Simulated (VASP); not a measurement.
# Mg4Rh5 in VASP: a series of runs

The runs below take Mg4Rh5 through relaxation of the atoms, with RPBE, RPBE+D3, RPBE+D3(BJ), RPBE+D4.

Program: VASP 6.6.1. These are calculated values, not measurements. Logs are shortened: lines on timing, memory, paths and dates and some standing lists are left out, and cuts for length are marked.

## (1) The slab as given

The cell holds a slab with vacuum, 9 atoms: a = 3.099 Å, b = 3.099 Å, c = 27.397 Å, α = 90.00°, β = 90.00°, γ = 90.00°.

## (2) Relaxation of the atoms, RPBE

Contents of INCAR:

```
SYSTEM = Mg4Rh5
ALGO = Normal
DIPOL = 0.5 0.5 0.500
EDIFF = 1E-6
EDIFFG = -0.02
ENCUT = 520
GGA = RP
IBRION = 2
IDIPOL = 3
ISIF = 2
ISMEAR = -1
LASPH = .True.
LCHARG = .False.
LDIPOL = .True.
LREAL = .False.
LWAVE = .False.
NELM = 100
NSW = 60
PREC = Accurate
SIGMA = 0.05
```

Contents of KPOINTS:

```
k-points
0
Gamma
  7 7 1
  0 0 0
```

Contents of POSCAR:

```
Mg4Rh5
1.0
    3.0992000000      0.0000000000      0.0000000000
    0.0000000000      3.0992000000      0.0000000000
    0.0000000000      0.0000000000     27.3968000000
Rh Mg
5 4
Selective dynamics
Direct
    0.5000000000      0.5000000000      0.2737545991  F F F
    0.5000000000      0.5000000000      0.3868772995  F F F
    0.5000000000      0.5000000000      0.5000000000  T T T
    0.5000000000      0.5000000000      0.6131227005  T T T
    0.5000000000      0.5000000000      0.7262454009  T T T
    0.0000000000      0.0000000000      0.3303159493  F F F
    0.0000000000      0.0000000000      0.4434386498  F F F
    0.0000000000      0.0000000000      0.5565613502  T T T
    0.0000000000      0.0000000000      0.6696840507  T T T
```

Potentials or basis: VASP PAW PBE potentials, release 64 (Rh_pv, Mg).

Started as:

```console
cat potpaw_PBE.64/Rh_pv/POTCAR potpaw_PBE.64/Mg/POTCAR > POTCAR
mpirun -np 1 vasp_std > vasp.out
```

OUTCAR:

```text
SYSTEM = Mg4Rh5
   EDIFF = 1E-6
   EDIFFG = -0.02
   ENCUT = 520
   GGA = RP
   IBRION = 2
   ISIF = 2
   ISMEAR = -1
   LASPH = .True.
   LREAL = .False.
   NELM = 100
   NSW = 60
   PREC = Accurate

 ion  position               nearest neighbor table
   1  0.500  0.500  0.274-   6 2.68   6 2.68   6 2.68   6 2.68   2 3.10
   2  0.500  0.500  0.387-   6 2.68   6 2.68   6 2.68   6 2.68   7 2.68   7 2.68   7 2.68   7 2.68
                             1 3.10   3 3.10
   3  0.500  0.500  0.500-   7 2.68   8 2.68   7 2.68   8 2.68   7 2.68   8 2.68   7 2.68   8 2.68
                             2 3.10   4 3.10
   4  0.500  0.500  0.613-   9 2.68   9 2.68   9 2.68   9 2.68   8 2.68   8 2.68   8 2.68   8 2.68
                             5 3.10   3 3.10
   5  0.500  0.500  0.726-   9 2.68   9 2.68   9 2.68   9 2.68   4 3.10
   6  0.000  0.000  0.330-   1 2.68   2 2.68   1 2.68   2 2.68   1 2.68   2 2.68   1 2.68   2 2.68
                             7 3.10
   7  0.000  0.000  0.443-   3 2.68   3 2.68   3 2.68   3 2.68   2 2.68   2 2.68   2 2.68   2 2.68
                             8 3.10   6 3.10
   8  0.000  0.000  0.557-   3 2.68   3 2.68   3 2.68   3 2.68   4 2.68   4 2.68   4 2.68   4 2.68
                             7 3.10   9 3.10
   9  0.000  0.000  0.670-   4 2.68   5 2.68   4 2.68   5 2.68   4 2.68   5 2.68   4 2.68   5 2.68
                             8 3.10

  LATTYP: Found a simple tetragonal cell.
 ALAT       =     3.0992000000
 C/A-ratio  =     8.8399586990

  Lattice vectors:

 A1 = (   3.0992000000,   0.0000000000,   0.0000000000)
 A2 = (   0.0000000000,   3.0992000000,   0.0000000000)
 A3 = (   0.0000000000,   0.0000000000,  27.3968000000)

Analysis of symmetry for initial positions (statically):
=====================================================================
 Subroutine PRICEL returns:
 Original cell was already a primitive cell.

 Routine SETGRP: Setting up the symmetry group for a
 simple tetragonal supercell.

 Subroutine GETGRP returns: Found 16 space group operations
 (whereof 16 operations were pure point group operations)
 out of a pool of 16 trial point group operations.

The static configuration has the point symmetry D_4h.

Analysis of symmetry for dynamics (positions and initial velocities):
=====================================================================
 Subroutine PRICEL returns:
 Original cell was already a primitive cell.

 Routine SETGRP: Setting up the symmetry group for a
 simple tetragonal supercell.

 Subroutine GETGRP returns: Found 16 space group operations
 (whereof 16 operations were pure point group operations)
 out of a pool of 16 trial point group operations.

[... 153 lines left out ...]

 number of electron      83.0000033 magnetization

 Free energy of the ion-electron system (eV)
  ---------------------------------------------------
  ext. energy  EPLUGINS =         0.00000000
  ---------------------------------------------------
  free energy    TOTEN  =       -39.20716570 eV

  energy without entropy =      -39.12808730  energy(sigma->0) =      -39.16762650

------------------------ aborting loop because EDIFF is reached ----------------------------------------

  FORCE on cell =-STRESS in cart. coord.  units (eV):
  Direction    XX          YY          ZZ          XY          YZ          ZX
  --------------------------------------------------------------------------------------
  -------------------------------------------------------------------------------------
  Total        0.3133982      0.3133982      2.1912515      0.0000000     -0.0000000      0.0000000
  in kB        1.9081301      1.9081301     13.3414726      0.0000000     -0.0000000      0.0000000
  external PRESSURE =       5.7192443 kB  Pullay stress =       0.0000000 kB
[... 110 lines left out ...]
  FREE ENERGIE OF THE ION-ELECTRON SYSTEM (eV)
  ---------------------------------------------------
  free  energy   TOTEN  =       -39.2177924148 eV

  energy  without entropy=      -39.1385371921  energy(sigma->0) =      -39.17816480

 vacuum level on the upper side and lower side of the slab       (xc-potential included)        -0.019         0.001

[... ionic steps 4 to 12 ...]

--------------------------------------- Ionic step       13  -------------------------------------------

 number of electron      83.0000034 magnetization

------------------------ aborting loop because EDIFF is reached ----------------------------------------
[... 75 lines left out ...]
  FREE ENERGIE OF THE ION-ELECTRON SYSTEM (eV)
  ---------------------------------------------------
  free  energy   TOTEN  =       -39.2408533275 eV

  energy  without entropy=      -39.1640643176  energy(sigma->0) =      -39.20245882

 dipolmoment           0.000000      0.000000      0.000007 electrons x Angstroem

--------------------------------------- Ionic step       15  -------------------------------------------

 number of electron      83.0000033 magnetization

 dipolmoment           0.000000      0.000000     -0.000138 electrons x Angstroem

 Free energy of the ion-electron system (eV)
  ---------------------------------------------------
  ext. energy  EPLUGINS =         0.00000000
  ---------------------------------------------------
  free energy    TOTEN  =       -39.24108528 eV

  energy without entropy =      -39.16436842  energy(sigma->0) =      -39.20272685

 E-fermi :   1.6172     XC(G=0):  -6.7573

 val. band max:        1.6038203520   @ k =   0.4286   0.4286   0.0000
 cond. band min:       1.6190645090   @ k =   0.4286   0.2857   0.0000
 fundamental gap:      0.0152441570
 Fermi energy:         1.6171840320

 k-point     1 :       0.0000    0.0000    0.0000
  band No.  band energies     occupation
      1     -43.7487      2.00000
      2     -43.7286      2.00000
      3     -43.6918      2.00000
      4     -43.6743      2.00000
      5     -43.6743      2.00000
      6     -43.6581      2.00000
[... 509 lines left out ...]
     48       5.5005      0.00000
     49       6.6067      0.00000

------------------------ aborting loop because EDIFF is reached ----------------------------------------

 vacuum level on the upper side and lower side of the slab       (xc-potential included)        -0.244        -0.214

  FORCE on cell =-STRESS in cart. coord.  units (eV):
  Direction    XX          YY          ZZ          XY          YZ          ZX
  --------------------------------------------------------------------------------------
  -------------------------------------------------------------------------------------
  Total       -0.5185300     -0.5185300      0.4200207      0.0000000      0.0000000      0.0000000
  in kB       -3.1570785     -3.1570785      2.5573032      0.0000000      0.0000000      0.0000000
  external PRESSURE =      -1.2522846 kB  Pullay stress =       0.0000000 kB
[... 24 lines left out ...]
  FREE ENERGIE OF THE ION-ELECTRON SYSTEM (eV)
  ---------------------------------------------------
  free  energy   TOTEN  =       -39.2410852817 eV

  energy  without entropy=      -39.1643684199  energy(sigma->0) =      -39.20272685

 reached required accuracy - stopping structural energy minimisation

 vacuum level on the upper side and lower side of the slab         5.649         5.678
```

OSZICAR:

```text
N       E                     dE             d eps       ncg     rms          rms(c)
DAV:   1     0.721561719342E+03    0.72156E+03   -0.49331E+04  1292   0.154E+03
[... 237 lines left out ...]
DAV:   5    -0.392414153271E+02    0.11265E-02   -0.36253E-03  1195   0.394E-01    0.145E-01
DAV:   6    -0.392411925598E+02    0.22277E-03   -0.16741E-03  1155   0.253E-01    0.117E-01
DAV:   7    -0.392411239044E+02    0.68655E-04   -0.40307E-04  1122   0.128E-01    0.604E-02
DAV:   8    -0.392411043651E+02    0.19539E-04   -0.40519E-04  1182   0.134E-01    0.439E-02
DAV:   9    -0.392411213351E+02   -0.16970E-04   -0.14939E-04  1160   0.778E-02    0.631E-02
DAV:  10    -0.392410854321E+02    0.35903E-04   -0.13421E-04  1102   0.458E-02    0.763E-03
DAV:  11    -0.392410852817E+02    0.15044E-06   -0.33848E-06   931   0.864E-03
  15 F= -.39241085E+02 E0= -.39202727E+02  d E =-.779140E-03
```

CONTCAR:

```text
Mg4Rh5
   1.00000000000000
     3.0992000000000002    0.0000000000000000    0.0000000000000000
     0.0000000000000000    3.0992000000000002    0.0000000000000000
     0.0000000000000000    0.0000000000000000   27.3967999999999989
  Rh              Mg
     5     4
Selective dynamics
Direct
     0.5000000000000000    0.5000000000000000    0.2737545991000019   F   F   F
     0.5000000000000000    0.5000000000000000    0.3868772995000000   F   F   F
     0.5000000000000000    0.5000000000000000    0.5022105004469328   T   T   T
     0.5000000000000000    0.5000000000000000    0.6191554633440534   T   T   T
     0.5000000000000000    0.5000000000000000    0.7320310313262970   T   T   T
     0.0000000000000000    0.0000000000000000    0.3303159493000010   F   F   F
     0.0000000000000000    0.0000000000000000    0.4434386498000009   F   F   F
     0.0000000000000000    0.0000000000000000    0.5607101836133296   T   T   T
     0.0000000000000000    0.0000000000000000    0.6773924479184811   T   T   T

  0.00000000E+00  0.00000000E+00  0.00000000E+00
  0.00000000E+00  0.00000000E+00  0.00000000E+00
  0.00000000E+00  0.00000000E+00  0.00000000E+00
  0.00000000E+00  0.00000000E+00  0.00000000E+00
  0.00000000E+00  0.00000000E+00  0.00000000E+00
  0.00000000E+00  0.00000000E+00  0.00000000E+00
  0.00000000E+00  0.00000000E+00  0.00000000E+00
  0.00000000E+00  0.00000000E+00  0.00000000E+00
  0.00000000E+00  0.00000000E+00  0.00000000E+00
```

Run time: 27 min. Hardware: 1 thread of Intel Xeon Platinum 8375C at 2.90GHz (Ice Lake), shared host; peak memory 0.4 GiB.

Results:

```
Free energy               : -39.2411 eV
Energy gained by relaxing : 3.8 meV/atom
Ionic steps               : 15
Band gap on the k mesh    : none (metal or under the smearing width)
```

Step by step:
| step | energy change (eV) | largest force (eV/Å) | pressure (GPa) |
| --- | --- | --- | --- |
| 1 | 0.0000 | 0.3692 | 0.57 |
| 2 | -0.0064 | 0.3694 | 0.59 |
| 3 | -0.0106 | 0.3704 | 0.64 |
| 4 | -0.0128 | 0.3713 | 0.62 |
| 5 | -0.0173 | 0.3723 | 0.57 |
| 6 | -0.0173 | 0.3746 | 0.48 |
| 7 | -0.0188 | 0.3739 | 0.52 |
| 8 | -0.0208 | 0.3736 | 0.48 |
| 9 | -0.0257 | 0.3738 | 0.36 |
| 10 | -0.0305 | 0.3754 | 0.14 |
| 11 | -0.0307 | 0.3758 | 0.09 |
| 12 | -0.0329 | 0.3744 | -0.01 |
| 13 | -0.0331 | 0.3744 | -0.05 |
| 14 | -0.0337 | 0.3749 | -0.08 |
| 15 | -0.0339 | 0.3755 | -0.13 |

Final structure:
```
Rh Mg
1.0
     3.09920    0.00000    0.00000
     0.00000    3.09920    0.00000
     0.00000    0.00000   27.39680
Rh Mg
5 4
Direct
  0.50000 0.50000 0.27375
  0.50000 0.50000 0.38688
  0.50000 0.50000 0.50221
  0.50000 0.50000 0.61916
  0.50000 0.50000 0.73203
  0.00000 0.00000 0.33032
  0.00000 0.00000 0.44344
  0.00000 0.00000 0.56071
  0.00000 0.00000 0.67739
```

Levels at points of the mesh, in eV from the Fermi level:
| k point | band 38 | band 39 | band 40 | band 41 | band 42 | band 43 | band 44 | band 45 | band 46 | band 47 |
| --- | --- | --- | --- | --- | --- | --- | --- | --- | --- | --- |
| (0.00, 0.00, 0.00) | -0.21 | -0.21 | -0.17 | -0.17 | -0.15 | 0.17 | 0.19 | 0.29 | 0.34 | 2.10 |

Caveat: the PAW data sets were made with another functional, which shifts forces and pressure a little.

## (3) Relaxation of the atoms, RPBE+D3

Changes to INCAR since step 2:

```diff
@@ -11,2 +11,3 @@
 ISMEAR = -1
+IVDW = 11
 LASPH = .True.
```

KPOINTS is that of step 2.

POSCAR is that of step 2.

Potentials or basis: VASP PAW PBE potentials, release 64 (Rh_pv, Mg).

Started as:

```console
cat potpaw_PBE.64/Rh_pv/POTCAR potpaw_PBE.64/Mg/POTCAR > POTCAR
mpirun -np 1 vasp_std > vasp.out
```

It took 29 min on 1 thread of Intel Xeon Platinum 8375C at 2.90GHz (Ice Lake), shared host; peak memory 0.43 GiB.

Results (log left out):

```yaml
Free_energy: -45.1997 eV
Energy_gained_by_relaxing: 2.6 meV/atom
Ionic_steps: 16
Band_gap_on_the_k_mesh: none (metal or under the smearing width)
Dispersion_energy_per_atom: -0.662 eV
```

The path:
| step | energy change (eV) | largest force (eV/Å) | pressure (GPa) |
| --- | --- | --- | --- |
| 1 | 0.0000 | 0.2390 | 0.25 |
| 2 | -0.0023 | 0.2386 | 0.25 |
| 3 | -0.0043 | 0.2407 | 0.25 |
| 4 | -0.0045 | 0.2398 | 0.25 |
| 5 | -0.0062 | 0.2402 | 0.22 |
| 6 | -0.0102 | 0.2406 | 0.13 |
| 7 | -0.0148 | 0.2430 | -0.05 |
| 8 | -0.0174 | 0.2434 | -0.11 |
| 9 | -0.0201 | 0.2458 | -0.28 |
| 10 | -0.0202 | 0.2456 | -0.26 |
| 11 | -0.0216 | 0.2455 | -0.32 |
| 12 | -0.0219 | 0.2461 | -0.38 |
| 13 | -0.0227 | 0.2478 | -0.39 |
| 14 | -0.0229 | 0.2484 | -0.41 |
| 15 | -0.0229 | 0.2477 | -0.42 |
| 16 | -0.0230 | 0.2486 | -0.42 |

Final structure:
```
CELL_PARAMETERS angstrom
3.09920 0.00000 0.00000
0.00000 3.09920 0.00000
0.00000 0.00000 27.39680
ATOMIC_POSITIONS crystal
Rh 0.50000 0.50000 0.27375
Rh 0.50000 0.50000 0.38688
Rh 0.50000 0.50000 0.50181
Rh 0.50000 0.50000 0.61822
Rh 0.50000 0.50000 0.73288
Mg 0.00000 0.00000 0.33032
Mg 0.00000 0.00000 0.44344
Mg 0.00000 0.00000 0.56020
Mg 0.00000 0.00000 0.67678
```

Levels at points of the mesh, in eV from the Fermi level:
```
           k point  band 38  band 39  band 40  band 41  band 42  band 43  band 44  band 45  band 46  band 47
(0.00, 0.00, 0.00)    -0.21    -0.21    -0.17    -0.17    -0.15     0.19     0.19     0.28     0.34     2.12
```

Caveat: the PAW data sets were made with another functional, which shifts forces and pressure a little.

## (4) Relaxation of the atoms, RPBE+D3(BJ)

Changes to INCAR since step 3:

```diff
@@ -11,3 +11,3 @@
 ISMEAR = -1
-IVDW = 11
+IVDW = 12
 LASPH = .True.
```

KPOINTS is that of step 3.

POSCAR is that of step 3.

Started as:

```console
cat potpaw_PBE.64/Rh_pv/POTCAR potpaw_PBE.64/Mg/POTCAR > POTCAR
mpirun -np 1 vasp_std > vasp.out
```

Wall time 47 min (1 thread of Intel Xeon Platinum 8375C at 2.90GHz (Ice Lake), shared host); peak memory 0.42 GiB.

It converged, with:

```yaml
Free_energy: -61.2918 eV
Energy_gained_by_relaxing: 89.5 meV/atom
Ionic_steps: 24
Band_gap_on_the_k_mesh: none (metal or under the smearing width)
Dispersion_energy_per_atom: -2.545 eV
```

The path:
| step | energy change (eV) | largest force (eV/Å) | pressure (GPa) |
| --- | --- | --- | --- |
| 1 | 0.0000 | 1.4687 | -13.98 |
| 2 | -0.0963 | 1.4667 | -13.67 |
| 3 | -0.2616 | 1.4659 | -12.52 |
| 4 | -0.2666 | 1.4659 | -12.16 |
| 5 | -0.3484 | 1.4630 | -11.83 |
| 6 | -0.4378 | 1.4577 | -10.88 |
| 7 | -0.5401 | 1.4463 | -10.90 |
| 8 | -0.6053 | 1.4276 | -10.69 |
| 9 | -0.7004 | 1.4184 | -10.42 |
| 10 | -0.7342 | 1.4094 | -10.06 |
| 11 | -0.7913 | 1.4073 | -9.71 |
| 12 | -0.7913 | 1.4075 | -9.70 |
| 13 | -0.7981 | 1.4059 | -9.60 |
| 14 | -0.7982 | 1.4059 | -9.58 |
| 15 | -0.8015 | 1.4060 | -9.46 |
| 16 | -0.8018 | 1.4061 | -9.41 |
| 17 | -0.8028 | 1.4058 | -9.36 |
| 18 | -0.8034 | 1.4055 | -9.30 |
| 19 | -0.8041 | 1.4048 | -9.28 |
| 20 | -0.8049 | 1.4025 | -9.23 |
| 21 | -0.8051 | 1.4021 | -9.20 |
| 22 | -0.8052 | 1.4018 | -9.19 |
| 23 | -0.8052 | 1.4018 | -9.18 |
| 24 | -0.8053 | 1.4019 | -9.16 |

Final structure:
```xyz
9
Lattice="3.0992 0.0000 0.0000 0.0000 3.0992 0.0000 0.0000 0.0000 27.3968" Properties=species:S:1:pos:R:3 pbc="T T T"
Rh    1.5496    1.5496    7.5000
Rh    1.5496    1.5496   10.5992
Rh    1.5496    1.5496   13.4922
Rh    1.5496    1.5496   16.2867
Rh    1.5496    1.5496   19.0130
Mg    0.0000    0.0000    9.0496
Mg    0.0000    0.0000   12.1488
Mg    0.0000    0.0000   14.8966
Mg    0.0000    3.0992   17.6781
```

Levels at points of the mesh, in eV from the Fermi level:
```
           k point  band 39  band 40  band 41  band 42  band 43  band 44  band 45  band 46
(0.00, 0.00, 0.00)    -0.20    -0.20    -0.06    -0.06     0.03     0.19     0.39     0.61
```

Caveat: the PAW data sets were made with another functional, which shifts forces and pressure a little.

## (5) Relaxation of the atoms, RPBE+D4

Changes to INCAR since step 4:

```diff
@@ -11,3 +11,3 @@
 ISMEAR = -1
-IVDW = 12
+IVDW = 13
 LASPH = .True.
```

KPOINTS is that of step 4.

POSCAR is that of step 4.

Started as:

```console
cat potpaw_PBE.64/Rh_pv/POTCAR potpaw_PBE.64/Mg/POTCAR > POTCAR
mpirun -np 1 vasp_std > vasp.out
```

It took 29 min on 1 thread of Intel Xeon Platinum 8375C at 2.90GHz (Ice Lake), shared host; peak memory 0.4 GiB.

Results (log left out):

```
Free energy                : -45.4468 eV
Energy gained by relaxing  : 3.8 meV/atom
Ionic steps                : 18
Band gap on the k mesh     : none (metal or under the smearing width)
Dispersion energy per atom : -0.697 eV
```

The path:
```csv
step,energy change (eV),largest force (eV/Å),pressure (GPa)
1,0.0000,0.4755,-3.01
2,-0.0125,0.4754,-2.92
3,-0.0210,0.4753,-2.73
4,-0.0241,0.4760,-2.68
5,-0.0265,0.4773,-2.56
6,-0.0279,0.4759,-2.53
7,-0.0285,0.4754,-2.52
8,-0.0288,0.4737,-2.49
9,-0.0299,0.4722,-2.45
10,-0.0304,0.4715,-2.42
11,-0.0309,0.4698,-2.38
12,-0.0325,0.4695,-2.34
13,-0.0332,0.4692,-2.32
14,-0.0332,0.4685,-2.26
15,-0.0334,0.4687,-2.29
16,-0.0339,0.4677,-2.28
17,-0.0339,0.4677,-2.28
18,-0.0341,0.4664,-2.27
```

Final structure:
```xyz
9
Lattice="3.0992 0.0000 0.0000 0.0000 3.0992 0.0000 0.0000 0.0000 27.3968" Properties=species:S:1:pos:R:3 pbc="T T T"
Rh    1.5496    1.5496    7.5000
Rh    1.5496    1.5496   10.5992
Rh    1.5496    1.5496   13.6817
Rh    1.5496    1.5496   16.7537
Rh    1.5496    1.5496   19.7284
Mg    0.0000    0.0000    9.0496
Mg    0.0000    0.0000   12.1488
Mg    0.0000    0.0000   15.2193
Mg    0.0000    0.0000   18.2891
```

Levels at points of the mesh, in eV from the Fermi level:
```csv
k point,band 38,band 39,band 40,band 41,band 42,band 43,band 44,band 45,band 46,band 47
"(0.00, 0.00, 0.00)",-0.21,-0.20,-0.20,-0.14,-0.14,0.14,0.19,0.34,0.42,2.45
```

Caveat: the PAW data sets were made with another functional, which shifts forces and pressure a little.

## (6) Summary

| level | gap on the mesh (eV) |
| --- | --- |
| RPBE | none |
| RPBE+D3 | none |
| RPBE+D3(BJ) | none |
| RPBE+D4 | none |

Alike in all rows: task relaxation of the atoms; potentials or basis VASP PAW PBE potentials, release 64 (Rh_pv, Mg); no spin polarisation; cell atoms relaxed; k mesh 7 × 7 × 1; cutoff (eV) 520; smearing fermi-dirac 0.05 eV.

Caveats: the PAW data sets were made with another functional, which shifts forces and pressure a little.

Total energies depend on the potentials used, so only differences within one code and one set of settings carry meaning.
